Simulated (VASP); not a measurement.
# Na3Hg (R-3m) in VASP: a series of runs

The runs below take Na3Hg through single point, with PBE.

Program: VASP 6.6.1. These are calculated values, not measurements. Logs are shortened: lines on timing, memory, paths and dates and some standing lists are left out, and cuts for length are marked.

### Step 1. Starting point

Symmetry: R-3m, No. 166, trigonal system. The conventional cell has a = 5.376 Å, b = 5.376 Å, c = 13.203 Å, α = 90.00°, β = 90.00°, γ = 120.00°. Around Na (site symmetry -3m) lie 8 Na at 3.29 to 3.30 Å. Na (site symmetry 3m) has 4 Hg at 3.29 to 3.31 Å and 4 Na at 3.29 to 3.30 Å as nearest neighbours. Hg (site symmetry -3m) is surrounded by 8 Na at 3.29 to 3.31 Å.

The cell comes from a database or a generator and needn't be the stable form of this composition.

### Step 2. Single point, PBE

Contents of INCAR:

```
PREC     = Accurate       # precision mode
ENCUT    = 520            # plane-wave cutoff, eV
EDIFF    = 1E-6           # SCF threshold, eV
ISMEAR   = -1             # smearing method
SIGMA    = 0.1            # smearing width, eV
LREAL    = F              # projectors in reciprocal space
LASPH    = T              # aspherical terms in the spheres
NELM     = 100            # most SCF steps
ALGO     = Fast           # electronic algorithm
ISIF     = 2              # what is computed and relaxed
LWAVE    = F              # write WAVECAR
LCHARG   = F              # write CHGCAR
GGA      = PE             # functional
NBANDS   = 24             # bands
```

Contents of KPOINTS:

```
Automatic mesh
0
Gamma
  5 5 5
```

Contents of POSCAR:

```
Na3Hg
1.0
    2.6879189200      1.5518707100      4.4008642500
   -2.6879189200      1.5518707100      4.4008642500
    0.0000000000     -3.1037414200      4.4008642500
Na Hg
3 1
Direct
    0.5000000000      0.5000000000      0.5000000000
    0.2503655800      0.2503655800      0.2503655800
    0.7496344200      0.7496344200      0.7496344200
    0.0000000000      0.0000000000      0.0000000000
```

Potentials or basis: VASP PAW PBE potentials, release 64 (Na_pv, Hg).

On the command line:

```sh
cat potpaw_PBE.64/Na_pv/POTCAR potpaw_PBE.64/Hg/POTCAR > POTCAR
mpirun -np 1 vasp_std > vasp.out
```

OUTCAR:

```text
PREC = Accurate
   ENCUT = 520
   EDIFF = 1E-6
   ISMEAR = -1
   LREAL = F
   LASPH = T
   NELM = 100
   ISIF = 2
   GGA = PE

 ion  position               nearest neighbor table
   1  0.500  0.500  0.500-
   2  0.250  0.250  0.250-   4 3.29   4 3.29   4 3.29   4 3.31
   3  0.750  0.750  0.750-   4 3.29   4 3.29   4 3.29   4 3.31
   4  0.000  0.000  0.000-   3 3.29   2 3.29   3 3.29   3 3.29   2 3.29   2 3.29   3 3.31   2 3.31

  LATTYP: Found a trigonal (rhomboedric) cell.
 ALAT       =     5.3852406602
 COS(alpha) =     0.5017445118

  Lattice vectors:

 A1 = (   2.6879189200,   1.5518707100,   4.4008642500)
 A2 = (  -2.6879189200,   1.5518707100,   4.4008642500)
 A3 = (   0.0000000000,  -3.1037414200,   4.4008642500)

Analysis of symmetry for initial positions (statically):
=====================================================================
 Subroutine PRICEL returns:
 Original cell was already a primitive cell.

 Routine SETGRP: Setting up the symmetry group for a
 trigonal (rhombohedral) supercell.

 Subroutine GETGRP returns: Found 12 space group operations
 (whereof 12 operations were pure point group operations)
 out of a pool of 12 trial point group operations.

The static configuration has the point symmetry D_3d.

Analysis of symmetry for dynamics (positions and initial velocities):
=====================================================================
 Subroutine PRICEL returns:
 Original cell was already a primitive cell.

 Routine SETGRP: Setting up the symmetry group for a
 trigonal (rhombohedral) supercell.

 Subroutine GETGRP returns: Found 12 space group operations
 (whereof 12 operations were pure point group operations)
 out of a pool of 12 trial point group operations.

The dynamic configuration has the point symmetry D_3d.

 Subroutine INISYM returns: Found 12 space group operations
 (whereof 12 operations are pure point group operations),
 and found     1 'primitive' translations

----------------------------------------------------------------------------------------

                                     Primitive cell

  volume of cell :     110.1440

[... 81 lines left out ...]
   LNONCOLLINEAR =      F non collinear calculations
   LSORBIT =      F    spin-orbit coupling
   LASPH  =      T    aspherical Exc in radial PAW
   ENCUT  =  520.0 eV  38.22 Ry    6.18 a.u.  10.01 10.01 10.01*2*pi/ulx,y,z
   NELM   =    100;   NELMIN=  2; NELMDL= -5     # of ELM steps
   EDIFF  = 0.1E-05   stopping-criterion for ELM
   LREAL  =      F    real-space projection
   EDIFFG = 0.1E-04   stopping-criterion for IOM
   NSW    =      0    number of steps for IOM
   IBRION =     -1    ionic relax: 0-MD 1-quasi-New 2-CG
   NFREE  =      0    steps in history (QN), initial steepest desc. (CG)
   ISIF   =      2    stress and relaxation
   ISYM   =      2    0-nonsym 1-usesym 2-fastsym
   POTIM  = 0.5000    time-step for ionic-motion
   TEBEG  =    0.0;   TEEND  =   0.0 temperature during run
   PSTRESS=    0.0 pullay stress
   NELECT =      33.0000    total number of electrons
   NUPDOWN=      -1.0000    fix difference up-down
   EMIN   =  10.00;   EMAX   =-10.00  energy-range for DOS
   EFERMI =   0.00;   METHOD = LEGACY
   ISMEAR =    -1;   SIGMA  =   0.10  broadening in eV -4-tet -1-fermi 0-gaus
   EFERMI_NEDOS =   21; number of points for ismear=-14 and -15
   IALGO  =     68    algorithm
   IMIX   =      4    mixing-type and parameters
     AMIX     =   0.40;   BMIX     =  1.00
     AMIX_MAG =   1.60;   BMIX_MAG =  1.00
  volume/ion in A,a.u.               =      27.54       185.82
  Fermi-wavevector in a.u.,A,eV,Ry     =   1.095450  2.070100 16.327133  1.200010
  Thomas-Fermi vector in A             =   2.231774
   LORBIT       =      0    0 simple, 1 ext, 2 COOP (PROOUT), +10 PAW based schemes
   GGA     = PE    functional components
   LHFCALC =     F    Hartree Fock is set to
   AEXX    =    0.0000 exact exchange contribution
   IVDW    =     0    specifies the selected vdW correction
   LEPSILON=     F    determine dielectric tensor
   LRPA    =     F    only Hartree local field effects (RPA)
 non-spin polarized calculation
 RMM-DIIS sequential band-by-band and
  energy-cutoff  :      520.00
  volume of cell :      110.14
 maximum number of plane-waves:      2986
   NGX = 21   NGY = 21   NGZ = 21

 number of electron      32.9999983 magnetization

 Free energy of the ion-electron system (eV)
  ---------------------------------------------------
  ext. energy  EPLUGINS =         0.00000000
  ---------------------------------------------------
  free energy    TOTEN  =        -4.70126811 eV

  energy without entropy =       -4.63004670  energy(sigma->0) =       -4.66565740

 E-fermi :   1.4209     XC(G=0):  -7.9754

 val. band max:        1.3988733662   @ k =  -0.4000   0.4000   0.2000
 cond. band min:       1.4274935293   @ k =   0.2000   0.2000   0.0000
 fundamental gap:      0.0286201632
 Fermi energy:         1.4209274526

 k-point     1 :       0.0000    0.0000    0.0000
  band No.  band energies     occupation
      1     -23.5265      2.00000
      2     -23.5265      2.00000
      3     -23.5265      2.00000
      4     -23.2011      2.00000
      5     -23.2011      2.00000
      6     -23.2011      2.00000
[... 502 lines left out ...]
     23       7.5707      0.00000
     24       7.5758      0.00000

------------------------ aborting loop because EDIFF is reached ----------------------------------------

  FORCE on cell =-STRESS in cart. coord.  units (eV):
  Direction    XX          YY          ZZ          XY          YZ          ZX
  --------------------------------------------------------------------------------------
  -------------------------------------------------------------------------------------
  Total        0.5636757      0.5636757      0.5293501      0.0000000     -0.0000000      0.0000000
  in kB        8.1993413      8.1993413      7.7000341      0.0000000     -0.0000000      0.0000000
  external PRESSURE =       8.0329056 kB  Pullay stress =       0.0000000 kB

 VOLUME and BASIS-vectors are now :
 -----------------------------------------------------------------------------
  energy-cutoff  :      520.00
  volume of cell :      110.14
      direct lattice vectors                 reciprocal lattice vectors
     2.687918920  1.551870710  4.400864250     0.186017516  0.107397263  0.075742698
    -2.687918920  1.551870710  4.400864250    -0.186017516  0.107397263  0.075742698
     0.000000000 -3.103741420  4.400864250     0.000000000 -0.214794526  0.075742698

 POSITION                                       TOTAL-FORCE (eV/Angst)
 -----------------------------------------------------------------------------------
      0.00000      0.00000      6.60130        -0.000000     -0.000000     -0.000000
      0.00000      0.00000      3.30547         0.000000     -0.000000     -0.006240
      0.00000      0.00000      9.89712         0.000000      0.000000      0.006240
      0.00000      0.00000      0.00000         0.000000      0.000000      0.000000
 -----------------------------------------------------------------------------------
    total drift:                                0.000000     -0.000000      0.000000

  FREE ENERGIE OF THE ION-ELECTRON SYSTEM (eV)
  ---------------------------------------------------
  free  energy   TOTEN  =        -4.7012681133 eV

  energy  without entropy=       -4.6300466965  energy(sigma->0) =       -4.66565740
```

OSZICAR:

```text
N       E                     dE             d eps       ncg     rms          rms(c)
DAV:   1     0.309509489270E+03    0.30951E+03   -0.16899E+04   912   0.145E+03
DAV:   2     0.116946141837E+02   -0.29781E+03   -0.28374E+03   912   0.415E+02
DAV:   3    -0.455927954806E+01   -0.16254E+02   -0.16133E+02  1120   0.111E+02
DAV:   4    -0.480663972292E+01   -0.24736E+00   -0.24732E+00   952   0.146E+01
DAV:   5    -0.481147705727E+01   -0.48373E-02   -0.48372E-02  1160   0.202E+00    0.203E+00
RMM:   6    -0.470695912529E+01    0.10452E+00   -0.31062E-01   924   0.284E+00    0.102E+00
RMM:   7    -0.470279477619E+01    0.41643E-02   -0.34396E-02  1095   0.798E-01    0.719E-01
RMM:   8    -0.470132258773E+01    0.14722E-02   -0.52136E-03  1010   0.633E-01    0.111E-01
RMM:   9    -0.470125457945E+01    0.68008E-04   -0.18055E-03  1082   0.341E-01    0.426E-02
RMM:  10    -0.470127190352E+01   -0.17324E-04   -0.17199E-04  1189   0.122E-01    0.238E-02
RMM:  11    -0.470126760057E+01    0.43030E-05   -0.55266E-05  1140   0.822E-02    0.757E-03
RMM:  12    -0.470126818837E+01   -0.58780E-06   -0.18104E-05  1072   0.382E-02    0.374E-03
RMM:  13    -0.470126811325E+01    0.75112E-07   -0.29074E-06   781   0.144E-02
   1 F= -.47012681E+01 E0= -.46656574E+01  d E =-.712214E-01
```

It took 39 s on 1 thread of Intel Xeon Platinum 8488C (Sapphire Rapids), shared host; peak memory 0.25 GiB.

Results:

| Quantity | Value |
| --- | --- |
| Free energy | -4.7013 eV |
| Pressure | 0.8 GPa |
| Largest force | 0.006 eV/Å |
| Band gap on the k mesh | none (metal or under the smearing width) |

Forces in eV/Å, atoms in the order of the input:
```
Na   0.000  0.000  0.000
Na   0.000  0.000 -0.006
Na   0.000  0.000  0.006
Hg   0.000  0.000  0.000
```

The run has no spin-orbit coupling, so splittings on Hg are missing.

(Continued in part 2 of 2.)
